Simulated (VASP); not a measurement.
# Zr3Tl (Pm-3m) in VASP: a series of runs

Aim: see how the results for Zr3Tl move with the level of theory and the settings. Levels: PBEsol, BLYP, r2SCAN. Tasks: single point.

All numbers are computed with VASP 6.6.1; they aren't measurements. Logs are shortened: lines on timing, memory, paths and dates and some standing lists are left out, and cuts for length are marked.

## (1) The cell of the first run

It takes space group Pm-3m (No. 221, cubic). The conventional cell has a = 4.474 Å, b = 4.474 Å, c = 4.474 Å, α = 90.00°, β = 90.00°, γ = 90.00°. Zr (site symmetry 4/mmm) has 8 Zr at 3.16 Å and 4 Tl at 3.16 Å within 4.2 Å. Within 4.2 Å of Tl (site symmetry m-3m) lie 12 Zr at 3.16 Å.

## (2) Single point, PBEsol

The input, INCAR:

```
PREC = Accurate
ENCUT = 520
EDIFF = 1E-6
ISMEAR = -1
SIGMA = 0.1
LREAL = F
LASPH = T
NELM = 80
ALGO = Normal
ISIF = 2
LWAVE = F
LCHARG = F
GGA = PS
NBANDS = 32
```

The input, KPOINTS:

```
regular mesh
0
Gamma
  5 5 5
```

The input, POSCAR:

```
Zr3Tl
1.0
    4.4739000000      0.0000000000      0.0000000000
    0.0000000000      4.4739000000      0.0000000000
    0.0000000000      0.0000000000      4.4739000000
Zr Tl
3 1
Direct
    0.0000000000      0.5000000000      0.5000000000
    0.5000000000      0.0000000000      0.5000000000
    0.5000000000      0.5000000000      0.0000000000
    0.0000000000      0.0000000000      0.0000000000
```

Potentials or basis: VASP PAW PBE potentials, release 64 (Zr_sv, Tl_d).

Command:

```bash
> cat potpaw_PBE.64/Zr_sv/POTCAR potpaw_PBE.64/Tl_d/POTCAR > POTCAR
> mpirun -np 1 vasp_std > vasp.out
```

OUTCAR:

```text
PREC = Accurate
   ENCUT = 520
   EDIFF = 1E-6
   ISMEAR = -1
   LREAL = F
   LASPH = T
   NELM = 80
   ISIF = 2
   GGA = PS

 ion  position               nearest neighbor table
   1  0.000  0.500  0.500-   2 3.16   3 3.16   4 3.16   3 3.16   4 3.16   2 3.16   4 3.16   4 3.16
                             2 3.16   3 3.16   3 3.16   2 3.16
   2  0.500  0.000  0.500-   1 3.16   3 3.16   4 3.16   3 3.16   4 3.16   1 3.16   3 3.16   3 3.16
                             1 3.16   4 3.16   4 3.16   1 3.16
   3  0.500  0.500  0.000-   1 3.16   2 3.16   4 3.16   1 3.16   2 3.16   2 3.16   4 3.16   2 3.16
                             1 3.16   4 3.16   1 3.16   4 3.16
   4  0.000  0.000  0.000-   1 3.16   2 3.16   3 3.16   1 3.16   2 3.16   1 3.16   3 3.16   1 3.16
                             2 3.16   3 3.16   2 3.16   3 3.16

  LATTYP: Found a simple cubic cell.
 ALAT       =     4.4739000000

  Lattice vectors:

 A1 = (   4.4739000000,   0.0000000000,   0.0000000000)
 A2 = (   0.0000000000,   4.4739000000,   0.0000000000)
 A3 = (   0.0000000000,   0.0000000000,   4.4739000000)

Analysis of symmetry for initial positions (statically):
=====================================================================
 Subroutine PRICEL returns:
 Original cell was already a primitive cell.

 Routine SETGRP: Setting up the symmetry group for a
 simple cubic supercell.

 Subroutine GETGRP returns: Found 48 space group operations
 (whereof 48 operations were pure point group operations)
 out of a pool of 48 trial point group operations.

The static configuration has the point symmetry O_h .

Analysis of symmetry for dynamics (positions and initial velocities):
=====================================================================
 Subroutine PRICEL returns:
 Original cell was already a primitive cell.

 Routine SETGRP: Setting up the symmetry group for a
 simple cubic supercell.

 Subroutine GETGRP returns: Found 48 space group operations
 (whereof 48 operations were pure point group operations)
 out of a pool of 48 trial point group operations.

The dynamic configuration has the point symmetry O_h .

 Subroutine INISYM returns: Found 48 space group operations
 (whereof 48 operations are pure point group operations),
 and found     1 'primitive' translations

----------------------------------------------------------------------------------------

                                     Primitive cell

  volume of cell :      89.5486

  direct lattice vectors                    reciprocal lattice vectors
     4.473900000  0.000000000  0.000000000     0.223518630  0.000000000  0.000000000
     0.000000000  4.473900000  0.000000000     0.000000000  0.223518630  0.000000000
     0.000000000  0.000000000  4.473900000     0.000000000  0.000000000  0.223518630

  length of vectors
     4.473900000  4.473900000  4.473900000     0.223518630  0.223518630  0.223518630

  position of ions in fractional coordinates (direct lattice)
     0.000000000  0.500000000  0.500000000
     0.500000000  0.000000000  0.500000000
     0.500000000  0.500000000  0.000000000
     0.000000000  0.000000000  0.000000000

  ion indices of the primitive-cell ions
   primitive index   ion index
                 1           1
                 2           2
                 3           3
                 4           4

----------------------------------------------------------------------------------------

 KPOINTS: regular mesh

Automatic generation of k-mesh.
 Grid dimensions read from file:
 generate k-points for:    5    5    5

 Generating k-lattice:

  Cartesian coordinates                     Fractional coordinates (reciprocal lattice)
     0.044703726  0.000000000  0.000000000     0.200000000  0.000000000  0.000000000
     0.000000000  0.044703726  0.000000000     0.000000000  0.200000000  0.000000000
     0.000000000  0.000000000  0.044703726     0.000000000  0.000000000  0.200000000

  Length of vectors
     0.044703726  0.044703726  0.044703726

  Shift w.r.t. Gamma in fractional coordinates (k-lattice)
     0.000000000  0.000000000  0.000000000

 Subroutine IBZKPT returns following result:
 ===========================================

 Found     10 irreducible k-points:

 Following reciprocal coordinates:
            Coordinates               Weight
  0.000000  0.000000  0.000000      1.000000
  0.200000  0.000000  0.000000      6.000000
  0.400000  0.000000  0.000000      6.000000
  0.200000  0.200000  0.000000     12.000000
  0.400000  0.200000  0.000000     24.000000
  0.400000  0.400000  0.000000     12.000000
  0.200000  0.200000  0.200000      8.000000
  0.400000  0.200000  0.200000     24.000000
  0.400000  0.400000  0.200000     24.000000
  0.400000  0.400000  0.400000      8.000000
   k-points           NKPTS =     10   k-points in BZ     NKDIM =     10   number of bands    NBANDS=     32
   number of dos      NEDOS =    301   number of ions     NIONS =      4
   total plane-waves  NPLWV =  46656
   dimension x,y,z NGX =    36 NGY =   36 NGZ =   36
   dimension x,y,z NGXF=    72 NGYF=   72 NGZF=   72
   ions per type =               3   1
   NGX,Y,Z   is equivalent  to a cutoff of  13.38, 13.38, 13.38 a.u.
   NGXF,Y,Z  is equivalent  to a cutoff of  26.75, 26.75, 26.75 a.u.
 SYSTEM =  unknown system
   PREC   = accura    normal or accurate (medium, high low for compatibility)
   ISTART =      0    job   : 0-new  1-cont  2-samecut
   ICHARG =      2    charge: 1-file 2-atom 10-const
   ISPIN  =      1    spin polarized calculation?
   LNONCOLLINEAR =      F non collinear calculations
   LSORBIT =      F    spin-orbit coupling
   LASPH  =      T    aspherical Exc in radial PAW
   ENCUT  =  520.0 eV  38.22 Ry    6.18 a.u.   8.32  8.32  8.32*2*pi/ulx,y,z
   NELM   =     80;   NELMIN=  2; NELMDL= -5     # of ELM steps
   EDIFF  = 0.1E-05   stopping-criterion for ELM
   LREAL  =      F    real-space projection
   EDIFFG = 0.1E-04   stopping-criterion for IOM
   NSW    =      0    number of steps for IOM
   IBRION =     -1    ionic relax: 0-MD 1-quasi-New 2-CG
   NFREE  =      0    steps in history (QN), initial steepest desc. (CG)
   ISIF   =      2    stress and relaxation
   ISYM   =      2    0-nonsym 1-usesym 2-fastsym
   POTIM  = 0.5000    time-step for ionic-motion
   TEBEG  =    0.0;   TEEND  =   0.0 temperature during run
   PSTRESS=    0.0 pullay stress
   NELECT =      49.0000    total number of electrons
   NUPDOWN=      -1.0000    fix difference up-down
   EMIN   =  10.00;   EMAX   =-10.00  energy-range for DOS
   EFERMI =   0.00;   METHOD = LEGACY
   ISMEAR =    -1;   SIGMA  =   0.10  broadening in eV -4-tet -1-fermi 0-gaus
   EFERMI_NEDOS =   21; number of points for ismear=-14 and -15
   IALGO  =     38    algorithm
   IMIX   =      4    mixing-type and parameters
     AMIX     =   0.40;   BMIX     =  1.00
     AMIX_MAG =   1.60;   BMIX_MAG =  1.00
  volume/ion in A,a.u.               =      22.39       151.08
  Fermi-wavevector in a.u.,A,eV,Ry     =   1.339021  2.530382 24.394921  1.792976
  Thomas-Fermi vector in A             =   2.467445
   LORBIT       =      0    0 simple, 1 ext, 2 COOP (PROOUT), +10 PAW based schemes
   GGA     = PS    functional components
   LHFCALC =     F    Hartree Fock is set to
   AEXX    =    0.0000 exact exchange contribution
   IVDW    =     0    specifies the selected vdW correction
   LEPSILON=     F    determine dielectric tensor
   LRPA    =     F    only Hartree local field effects (RPA)
 non-spin polarized calculation
  energy-cutoff  :      520.00
  volume of cell :       89.55
 maximum number of plane-waves:      2469
 NGX is ok and might be reduce to    36
   NGX = 17   NGY = 17   NGZ = 17

 number of electron      49.0000003 magnetization

 Free energy of the ion-electron system (eV)
  ---------------------------------------------------
  ext. energy  EPLUGINS =         0.00000000
  ---------------------------------------------------
  free energy    TOTEN  =       -30.63588769 eV

  energy without entropy =      -30.51097919  energy(sigma->0) =      -30.57343344

 E-fermi :   9.2376     XC(G=0): -11.4599

 val. band max:        9.1641212695   @ k =   0.4000   0.4000   0.2000
 cond. band min:       9.2807019131   @ k =   0.4000   0.2000   0.2000
 fundamental gap:      0.1165806437
 Fermi energy:         9.2376422206

 k-point     1 :       0.0000    0.0000    0.0000
  band No.  band energies     occupation
      1     -39.4817      2.00000
      2     -39.3171      2.00000
      3     -39.3171      2.00000
      4     -17.8390      2.00000
      5     -17.8390      2.00000
      6     -17.8390      2.00000
[... 24 lines left out ...]
     31      13.3787      0.00000
     32      13.3809      0.00000

 k-point     2 :       0.2000    0.0000    0.0000
  band No.  band energies     occupation
      1     -39.4679      2.00000
      2     -39.3309      2.00000
      3     -39.3169      2.00000
      4     -17.8013      2.00000
      5     -17.8013      2.00000
      6     -17.7840      2.00000
[... 24 lines left out ...]
     31      12.6858      0.00000
     32      13.2433      0.00000

 k-point     3 :       0.4000    0.0000    0.0000
  band No.  band energies     occupation
      1     -39.4358      2.00000
      2     -39.3630      2.00000
      3     -39.3166      2.00000
      4     -17.7205      2.00000
      5     -17.7205      2.00000
      6     -17.6478      2.00000
[... 24 lines left out ...]
     31      11.6740      0.00000
     32      11.9153      0.00000

 k-point     4 :       0.2000    0.2000    0.0000
  band No.  band energies     occupation
      1     -39.4551      2.00000
      2     -39.3359      2.00000
      3     -39.3243      2.00000
      4     -17.8255      2.00000
      5     -17.7627      2.00000
      6     -17.6922      2.00000
[... 164 lines left out ...]
     31      11.9891      0.00000
     32      12.4245      0.00000

 k-point     9 :       0.4000    0.4000    0.2000
  band No.  band energies     occupation
      1     -39.3936      2.00000
      2     -39.3660      2.00000
      3     -39.3543      2.00000
      4     -17.8525      2.00000
      5     -17.8020      2.00000
      6     -17.7023      2.00000
[... 24 lines left out ...]
     31      11.8584      0.00000
     32      12.3085      0.00000

 k-point    10 :       0.4000    0.4000    0.4000
  band No.  band energies     occupation
      1     -39.3815      2.00000
      2     -39.3657      2.00000
      3     -39.3657      2.00000
      4     -17.9440      2.00000
      5     -17.8126      2.00000
      6     -17.8102      2.00000
[... 24 lines left out ...]
     31      11.9217      0.00000
     32      12.3537      0.00000

------------------------ aborting loop because EDIFF is reached ----------------------------------------

  FORCE on cell =-STRESS in cart. coord.  units (eV):
  Direction    XX          YY          ZZ          XY          YZ          ZX
  --------------------------------------------------------------------------------------
  -------------------------------------------------------------------------------------
  Total       -1.8938319     -1.8938319     -1.8938319      0.0000000      0.0000000      0.0000000
  in kB      -33.8838852    -33.8838852    -33.8838852      0.0000000      0.0000000      0.0000000
  external PRESSURE =     -33.8838852 kB  Pullay stress =       0.0000000 kB

 VOLUME and BASIS-vectors are now :
 -----------------------------------------------------------------------------
  energy-cutoff  :      520.00
  volume of cell :       89.55
      direct lattice vectors                 reciprocal lattice vectors
     4.473900000  0.000000000  0.000000000     0.223518630  0.000000000  0.000000000
     0.000000000  4.473900000  0.000000000     0.000000000  0.223518630  0.000000000
     0.000000000  0.000000000  4.473900000     0.000000000  0.000000000  0.223518630

 POSITION                                       TOTAL-FORCE (eV/Angst)
 -----------------------------------------------------------------------------------
      0.00000      2.23695      2.23695         0.000000      0.000000      0.000000
      2.23695      0.00000      2.23695         0.000000      0.000000      0.000000
      2.23695      2.23695      0.00000         0.000000      0.000000      0.000000
      0.00000      0.00000      0.00000         0.000000      0.000000      0.000000
 -----------------------------------------------------------------------------------
    total drift:                                0.000000      0.000000      0.000000

  FREE ENERGIE OF THE ION-ELECTRON SYSTEM (eV)
  ---------------------------------------------------
  free  energy   TOTEN  =       -30.6358876875 eV

  energy  without entropy=      -30.5109791893  energy(sigma->0) =      -30.57343344
```

Run time: 30 s. Hardware: 1 thread of Intel Xeon Platinum 8259CL at 2.50GHz (Skylake/Cascade Lake), shared host; peak memory 0.21 GiB.

What came out:

- Free energy: -30.6359 eV
- Pressure: -3.4 GPa
- Band gap on the k mesh: zero (an odd number of electrons rules out a gap without spin polarisation)

Caveat: the cell stands under tension; the PAW data sets were made with another functional, which shifts forces and pressure a little; spin-orbit coupling is left out, which moves the levels of the heavy elements.

## (3) Single point, BLYP

The input, INCAR:

```
SYSTEM = Zr3Tl
AGGAC    = 1.0          
AGGAX    = 1.0          
ALDAC    = 0.0          
ALDAX    = 1.0          
ALGO     = Normal         ! electronic algorithm
EDIFF    = 1E-7           ! SCF threshold, eV
ENCUT    = 520            ! plane-wave cutoff, eV
GGA      = B5             ! functional
ISIF     = 2              ! what is computed and relaxed
ISMEAR   = -1             ! smearing method
LASPH    = .TRUE.         ! aspherical terms in the spheres
LCHARG   = .FALSE.        ! write CHGCAR
LREAL    = .FALSE.        ! projectors in reciprocal space
LWAVE    = .FALSE.        ! write WAVECAR
NBANDS   = 32             ! bands
NELM     = 80             ! most SCF steps
PREC     = Accurate       ! precision mode
SIGMA    = 0.1            ! smearing width, eV
```

The input, KPOINTS:

```
k-points
0
G
  5 5 5
  0 0 0
```

POSCAR is that of step 2.

Potentials or basis: VASP PAW PBE potentials, release 64 (Zr_sv, Tl_d).

Command:

```bash
> cat potpaw_PBE.64/Zr_sv/POTCAR potpaw_PBE.64/Tl_d/POTCAR > POTCAR
> mpirun -np 1 vasp_std > vasp.out
```

Run time: 62 s. Hardware: 1 thread of Intel Xeon Platinum 8259CL at 2.50GHz (Skylake/Cascade Lake), shared host; peak memory 0.21 GiB.

The run converged. Its results:

- Free energy: -23.8303 eV
- Pressure: 5.3 GPa
- Band gap on the k mesh: zero (an odd number of electrons rules out a gap without spin polarisation)

Levels at points of the mesh, in eV from the Fermi level:
| k point | band 20 | band 21 | band 22 | band 23 | band 24 | band 25 | band 26 | band 27 | band 28 | band 29 |
| --- | --- | --- | --- | --- | --- | --- | --- | --- | --- | --- |
| (0.00, 0.00, 0.00) | -1.45 | -1.45 | -1.40 | -1.40 | -1.40 | 0.94 | 0.94 | 0.94 | 2.38 | 2.38 |

Caveat: the cell stands under pressure; the PAW data sets were made with another functional, which shifts forces and pressure a little; spin-orbit coupling is left out, which moves the levels of the heavy elements.

## (4) Single point, r2SCAN

POSCAR is that of step 3.

The input, INCAR.step1:

```
PREC = Accurate
ENCUT = 520
ISMEAR = -1
SIGMA = 0.1
LREAL = F
LASPH = T
NELM = 80
NBANDS = 32
GGA = PE
ALGO = Normal
EDIFF = 1E-4
LWAVE = T
LCHARG = F
```

The input, INCAR.step2:

```
PREC = Accurate
ENCUT = 520
EDIFF = 1E-6
ISMEAR = -1
SIGMA = 0.1
LREAL = F
LASPH = T
NELM = 80
ALGO = Normal
ISIF = 2
LWAVE = F
LCHARG = T
METAGGA = R2SCAN
LMIXTAU = T
LELF = T
LVHAR = T
NBANDS = 32
ISTART = 1
```

The input, KPOINTS:

```
Automatic mesh
0
Gamma
  5 5 5
```

Command:

```bash
> cat potpaw_PBE.64/Zr_sv/POTCAR potpaw_PBE.64/Tl_d/POTCAR > POTCAR
> cp INCAR.step1 INCAR
> mpirun -np 1 vasp_std > vasp.out
> cp INCAR.step2 INCAR
> mpirun -np 1 vasp_std > vasp.out
```

Wall time 1.8 min (1 thread of Intel Xeon Platinum 8259CL at 2.50GHz (Skylake/Cascade Lake), shared host); peak memory 0.22 GiB.

Results (log left out):

```
Free energy            : -122.1190 eV
Pressure               : 0.2 GPa
Band gap on the k mesh : zero (an odd number of electrons rules out a gap without spin polarisation)
```

Levels at points of the mesh, in eV from the Fermi level:
```csv
k point,band 21,band 22,band 23,band 24,band 25,band 26,band 27,band 28
"(0.00, 0.00, 0.00)",-1.51,-1.43,-1.43,-1.43,0.76,0.76,0.76,2.69
```

Caveat: the PAW data sets were made with another functional, which shifts forces and pressure a little; spin-orbit coupling is left out, which moves the levels of the heavy elements.

## (5) Overview

| level | gap on the mesh (eV) | pressure (GPa) |
| --- | --- | --- |
| PBEsol | none | -3.4 |
| BLYP | none | 5.3 |
| r2SCAN | none | 0.2 |

Alike in all rows: task single point; potentials or basis VASP PAW PBE potentials, release 64 (Zr_sv, Tl_d); no spin polarisation; cell as given; k mesh 5 × 5 × 5; cutoff (eV) 520; smearing fermi-dirac 0.1 eV.

The pressure there spans -3.4 GPa (PBEsol) to 5.3 GPa (BLYP); a positive pressure means that this level wants a larger cell, a negative one a smaller.

Caveats: the PAW data sets were made with another functional, which shifts forces and pressure a little; spin-orbit coupling is left out, which moves the levels of the heavy elements; the cell stands under tension (at least some runs); the cell stands under pressure (at least some runs).

Total energies depend on the potentials used, so only differences within one code and one set of settings carry meaning.

The gap in the log of VASP goes by the Fermi energy; the results here count the filled bands.